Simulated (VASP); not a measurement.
# SnBi3 (R3m) in VASP: single point with PBEsol

Aim: the single point of SnBi3 with PBEsol.

All numbers are computed with VASP 6.6.1; they aren't measurements. Logs are shortened: lines on timing, memory, paths and dates and some standing lists are left out, and cuts for length are marked.

## 1. The cell of the first run

Symmetry: R3m, No. 160, trigonal system. The conventional cell has a = 5.486 Å, b = 5.486 Å, c = 13.439 Å, α = 90.00°, β = 90.00°, γ = 120.00°. Within 4.4 Å of Sn (site symmetry 3m) lie 14 Bi at 3.31 to 3.88 Å. Bi (site symmetry 3m) has 10 Bi at 3.21 to 3.97 Å and 4 Sn at 3.31 to 3.51 Å within 4.2 Å. Within 4.4 Å of Bi (site symmetry 3m) lie 4 Sn at 3.36 Å and 10 Bi at 3.36 to 3.97 Å. Within 4.2 Å of Bi (site symmetry 3m) lie 8 Bi at 3.21 to 3.41 Å and 6 Sn at 3.88 Å.

## 2. Single point, PBEsol (atom 2 (Bi) moved +0.150 Å along Cartesian [1 1 1])

Contents of INCAR:

```
ALGO = Fast ; EDIFF = 1E-6
ENCUT = 520 ; GGA = PS
ISIF = 2 ; ISMEAR = 0
LASPH = True ; LCHARG = False
LREAL = False ; LWAVE = False
NBANDS = 38 ; NELM = 100
PREC = Accurate ; SIGMA = 0.15
```

Contents of KPOINTS:

```
k-points
0
Gamma
  12 12 12
```

Contents of POSCAR:

```
SnBi3
1.0
    0.0000000000      3.8794476738      3.8794476738
    3.8794476738      0.0000000000      3.8794476738
    3.8794476738      3.8794476738      0.0000000000
Sn Bi
1 3
Direct
    0.0000000000      0.0000000000      0.0000000000
    0.2611617101      0.2611617101      0.2611617101
    0.7500000000      0.7500000000      0.7500000000
    0.5000000000      0.5000000000      0.5000000000
```

Potentials or basis: VASP PAW PBE potentials, release 64 (Sn_d, Bi_d).

Run with:

```bash
cat potpaw_PBE.64/Sn_d/POTCAR potpaw_PBE.64/Bi_d/POTCAR > POTCAR
mpirun -np 1 vasp_std > vasp.out
```

OUTCAR:

```text
EDIFF = 1E-6
   ENCUT = 520
   GGA = PS
   ISIF = 2
   ISMEAR = 0
   LASPH = True
   LREAL = False
   NELM = 100
   PREC = Accurate

 ion  position               nearest neighbor table
   1  0.000  0.000  0.000-   2 3.31   2 3.31   2 3.31   3 3.36   3 3.36   3 3.36   3 3.36   2 3.51

   2  0.261  0.261  0.261-   4 3.21   1 3.31   1 3.31   1 3.31   4 3.41   4 3.41   4 3.41   1 3.51
                             3 3.79   3 3.79   3 3.79
   3  0.750  0.750  0.750-   1 3.36   4 3.36   4 3.36   4 3.36   4 3.36   1 3.36   1 3.36   1 3.36
                             2 3.79   2 3.79   2 3.79
   4  0.500  0.500  0.500-   2 3.21   3 3.36   3 3.36   3 3.36   3 3.36   2 3.41   2 3.41   2 3.41

  LATTYP: Found a face centered cubic cell.
 ALAT       =     7.7588953476

  Lattice vectors:

 A1 = (   0.0000000000,   3.8794476738,   3.8794476738)
 A2 = (   3.8794476738,   0.0000000000,   3.8794476738)
 A3 = (   3.8794476738,   3.8794476738,   0.0000000000)

Analysis of symmetry for initial positions (statically):
=====================================================================
 Subroutine PRICEL returns:
 Original cell was already a primitive cell.

 Routine SETGRP: Setting up the symmetry group for a
 face centered cubic supercell.

 Subroutine GETGRP returns: Found  6 space group operations
 (whereof  6 operations were pure point group operations)
 out of a pool of 48 trial point group operations.

The static configuration has the point symmetry C_3v.

Analysis of symmetry for dynamics (positions and initial velocities):
=====================================================================
 Subroutine PRICEL returns:
 Original cell was already a primitive cell.

 Routine SETGRP: Setting up the symmetry group for a
 face centered cubic supercell.

 Subroutine GETGRP returns: Found  6 space group operations
 (whereof  6 operations were pure point group operations)
 out of a pool of 48 trial point group operations.

The dynamic configuration has the point symmetry C_3v.

 Subroutine INISYM returns: Found  6 space group operations
 (whereof  6 operations are pure point group operations),
 and found     1 'primitive' translations

----------------------------------------------------------------------------------------

                                     Primitive cell

  volume of cell :     116.7723

  direct lattice vectors                    reciprocal lattice vectors
     0.000000000  3.879447674  3.879447674    -0.128884326  0.128884326  0.128884326
     3.879447674  0.000000000  3.879447674     0.128884326 -0.128884326  0.128884326
     3.879447674  3.879447674  0.000000000     0.128884326  0.128884326 -0.128884326

  length of vectors
     5.486367515  5.486367515  5.486367515     0.223234202  0.223234202  0.223234202

  position of ions in fractional coordinates (direct lattice)
     0.000000000  0.000000000  0.000000000
     0.261161710  0.261161710  0.261161710
     0.750000000  0.750000000  0.750000000
     0.500000000  0.500000000  0.500000000

  ion indices of the primitive-cell ions
   primitive index   ion index
                 1           1
                 2           2
                 3           3
                 4           4

----------------------------------------------------------------------------------------

 KPOINTS: k-points

Automatic generation of k-mesh.
 Grid dimensions read from file:
 generate k-points for:   12   12   12

 Generating k-lattice:

  Cartesian coordinates                     Fractional coordinates (reciprocal lattice)
    -0.010740361  0.010740361  0.010740361     0.083333333  0.000000000  0.000000000
     0.010740361 -0.010740361  0.010740361     0.000000000  0.083333333  0.000000000
     0.010740361  0.010740361 -0.010740361     0.000000000  0.000000000  0.083333333

  Length of vectors
     0.018602850  0.018602850  0.018602850

  Shift w.r.t. Gamma in fractional coordinates (k-lattice)
     0.000000000  0.000000000  0.000000000

 Subroutine IBZKPT returns following result:
 ===========================================

 Found    189 irreducible k-points:

 Following reciprocal coordinates:
            Coordinates               Weight
  0.000000  0.000000  0.000000      1.000000
  0.083333  0.000000  0.000000      6.000000
  0.083333  0.083333  0.083333      2.000000
  0.166667  0.000000  0.000000      6.000000
  0.166667  0.166667  0.166667      2.000000
  0.250000  0.000000  0.000000      6.000000
[... 16 lines left out ...]
  0.333333  0.250000  0.333333      6.000000
  0.416667  0.083333  0.000000     12.000000
 [... further k-points ...]
   k-points           NKPTS =    189   k-points in BZ     NKDIM =    189   number of bands    NBANDS=     38
   number of dos      NEDOS =    301   number of ions     NIONS =      4
   total plane-waves  NPLWV =  74088
   dimension x,y,z NGX =    42 NGY =   42 NGZ =   42
   dimension x,y,z NGXF=    84 NGYF=   84 NGZF=   84
   ions per type =               1   3
   NGX,Y,Z   is equivalent  to a cutoff of  12.73, 12.73, 12.73 a.u.
   NGXF,Y,Z  is equivalent  to a cutoff of  25.45, 25.45, 25.45 a.u.
 SYSTEM =  unknown system
   PREC   = accura    normal or accurate (medium, high low for compatibility)
   ISTART =      0    job   : 0-new  1-cont  2-samecut
   ICHARG =      2    charge: 1-file 2-atom 10-const
   ISPIN  =      1    spin polarized calculation?
   LNONCOLLINEAR =      F non collinear calculations
   LSORBIT =      F    spin-orbit coupling
   LASPH  =      T    aspherical Exc in radial PAW
   ENCUT  =  520.0 eV  38.22 Ry    6.18 a.u.  10.20 10.20 10.20*2*pi/ulx,y,z
   NELM   =    100;   NELMIN=  2; NELMDL= -5     # of ELM steps
   EDIFF  = 0.1E-05   stopping-criterion for ELM
   LREAL  =      F    real-space projection
   EDIFFG = 0.1E-04   stopping-criterion for IOM
   NSW    =      0    number of steps for IOM
   IBRION =     -1    ionic relax: 0-MD 1-quasi-New 2-CG
   NFREE  =      0    steps in history (QN), initial steepest desc. (CG)
   ISIF   =      2    stress and relaxation
   ISYM   =      2    0-nonsym 1-usesym 2-fastsym
   POTIM  = 0.5000    time-step for ionic-motion
   TEBEG  =    0.0;   TEEND  =   0.0 temperature during run
   PSTRESS=    0.0 pullay stress
   NELECT =      59.0000    total number of electrons
   NUPDOWN=      -1.0000    fix difference up-down
   EMIN   =  10.00;   EMAX   =-10.00  energy-range for DOS
   EFERMI =   0.00;   METHOD = LEGACY
   ISMEAR =     0;   SIGMA  =   0.15  broadening in eV -4-tet -1-fermi 0-gaus
   EFERMI_NEDOS =   21; number of points for ismear=-14 and -15
   IALGO  =     68    algorithm
   IMIX   =      4    mixing-type and parameters
     AMIX     =   0.40;   BMIX     =  1.00
     AMIX_MAG =   1.60;   BMIX_MAG =  1.00
  volume/ion in A,a.u.               =      29.19       197.00
  Fermi-wavevector in a.u.,A,eV,Ry     =   1.303904  2.464021 23.132156  1.700166
  Thomas-Fermi vector in A             =   2.434875
   LORBIT       =      0    0 simple, 1 ext, 2 COOP (PROOUT), +10 PAW based schemes
   GGA     = PS    functional components
   LHFCALC =     F    Hartree Fock is set to
   AEXX    =    0.0000 exact exchange contribution
   IVDW    =     0    specifies the selected vdW correction
   LEPSILON=     F    determine dielectric tensor
   LRPA    =     F    only Hartree local field effects (RPA)
 non-spin polarized calculation
 RMM-DIIS sequential band-by-band and
 Gauss-broadening in eV      SIGMA  =   0.15
  energy-cutoff  :      520.00
  volume of cell :      116.77
 maximum number of plane-waves:      3168
 NGX is ok and might be reduce to    42
   NGX = 21   NGY = 21   NGZ = 21

 number of electron      59.0000017 magnetization

 Free energy of the ion-electron system (eV)
  ---------------------------------------------------
  ext. energy  EPLUGINS =         0.00000000
  ---------------------------------------------------
  free energy    TOTEN  =       -16.83982075 eV

  energy without entropy =      -16.80210716  energy(sigma->0) =      -16.82096396

 E-fermi :   8.1245     XC(G=0): -10.6027

 val. band max:        8.1219260486   @ k =   0.5000   0.1667   0.5000
 cond. band min:       8.1254179624   @ k =   0.2500   0.2500  -0.4167
 fundamental gap:      0.0034919138
 Fermi energy:         8.1245082270

 k-point     1 :       0.0000    0.0000    0.0000
  band No.  band energies     occupation
      1     -14.7974      2.00000
      2     -14.7728      2.00000
      3     -14.7728      2.00000
      4     -14.7683      2.00000
      5     -14.7683      2.00000
      6     -14.6793      2.00000
[... 30 lines left out ...]
     37      14.2870      0.00000
     38      14.2871      0.00000

 k-point     2 :       0.0833    0.0000    0.0000
  band No.  band energies     occupation
      1     -14.7985      2.00000
      2     -14.7736      2.00000
      3     -14.7734      2.00000
      4     -14.7670      2.00000
      5     -14.7661      2.00000
      6     -14.6788      2.00000
[... 30 lines left out ...]
     37      14.1457      0.00000
     38      14.1840      0.00000

 k-point     3 :       0.0833    0.0833    0.0833
  band No.  band energies     occupation
      1     -14.7987      2.00000
      2     -14.7748      2.00000
      3     -14.7748      2.00000
      4     -14.7661      2.00000
      5     -14.7661      2.00000
      6     -14.6768      2.00000
[... 30 lines left out ...]
     37      14.1863      0.00000
     38      14.1863      0.00000

 k-point     4 :       0.1667    0.0000    0.0000
  band No.  band energies     occupation
      1     -14.8016      2.00000
      2     -14.7765      2.00000
      3     -14.7748      2.00000
      4     -14.7619      2.00000
      5     -14.7606      2.00000
      6     -14.6766      2.00000
[... 30 lines left out ...]
     37      13.7899      0.00000
     38      13.8360      0.00000
[... 703 lines left out ...]
      4     -14.7478      2.00000
      5     -14.7464      2.00000
      6     -14.6737      2.00000
[... 30 lines left out ...]
     37      13.5227      0.00000
     38      14.5761      0.00000

 k-point    23 :       0.3333    0.2500    0.3333
  band No.  band energies     occupation
      1     -14.8061      2.00000
      2     -14.7941      2.00000
      3     -14.7866      2.00000
      4     -14.7433      2.00000
      5     -14.7432      2.00000
      6     -14.6710      2.00000
[... 30 lines left out ...]
     37      13.5349      0.00000
     38      14.5803      0.00000

 k-point    24 :       0.4167    0.0833    0.0000
  band No.  band energies     occupation
      1     -14.8128      2.00000
      2     -14.7875      2.00000
      3     -14.7702      2.00000
      4     -14.7399      2.00000
      5     -14.7374      2.00000
      6     -14.6701      2.00000
[... 30 lines left out ...]
     37      14.5638      0.00000
     38      15.6614      0.00000

 [... further k-points ...]
[... 5 lines left out ...]
  --------------------------------------------------------------------------------------
  -------------------------------------------------------------------------------------
  Total        0.1317243      0.1317243      0.1317243      0.1825281      0.1825281      0.1825281
  in kB        1.8073268      1.8073268      1.8073268      2.5043818      2.5043818      2.5043818
  external PRESSURE =       1.8073268 kB  Pullay stress =       0.0000000 kB

 VOLUME and BASIS-vectors are now :
 -----------------------------------------------------------------------------
  energy-cutoff  :      520.00
  volume of cell :      116.77
      direct lattice vectors                 reciprocal lattice vectors
     0.000000000  3.879447674  3.879447674    -0.128884326  0.128884326  0.128884326
     3.879447674  0.000000000  3.879447674     0.128884326 -0.128884326  0.128884326
     3.879447674  3.879447674  0.000000000     0.128884326  0.128884326 -0.128884326

 POSITION                                       TOTAL-FORCE (eV/Angst)
 -----------------------------------------------------------------------------------
      0.00000      0.00000      0.00000         0.027449      0.027449      0.027449
      2.02633      2.02633      2.02633        -0.184883     -0.184883     -0.184883
      5.81917      5.81917      5.81917         0.069242      0.069242      0.069242
      3.87945      3.87945      3.87945         0.088193      0.088193      0.088193
 -----------------------------------------------------------------------------------
    total drift:                                0.000219      0.000219      0.000219

  FREE ENERGIE OF THE ION-ELECTRON SYSTEM (eV)
  ---------------------------------------------------
  free  energy   TOTEN  =       -16.8398207517 eV

  energy  without entropy=      -16.8021071614  energy(sigma->0) =      -16.82096396
```

Wall time 13 min (1 thread of Intel Xeon Platinum 8488C (Sapphire Rapids), shared host); peak memory 0.76 GiB.

Results:

| Property | Result |
| --- | --- |
| Free energy | -16.8398 eV |
| Pressure | 0.2 GPa |
| Largest force | 0.320 eV/Å |
| Band gap on the k mesh | zero (an odd number of electrons rules out a gap without spin polarisation) |

Forces in eV/Å, atoms in the order of the input:
```
Sn   0.027  0.027  0.027
Bi  -0.185 -0.185 -0.185
Bi   0.069  0.069  0.069
Bi   0.088  0.088  0.088
```

Stress tensor (GPa, compression positive):
```
0.18 0.25 0.25
0.25 0.18 0.25
0.25 0.25 0.18
```

Caveat: the cell differs from its parent crystal (atom 2 (Bi) moved +0.150 Å along Cartesian [1 1 1]); the PAW data sets were made with another functional, which shifts forces and pressure a little; spin-orbit coupling is left out, which moves the levels of the heavy elements.
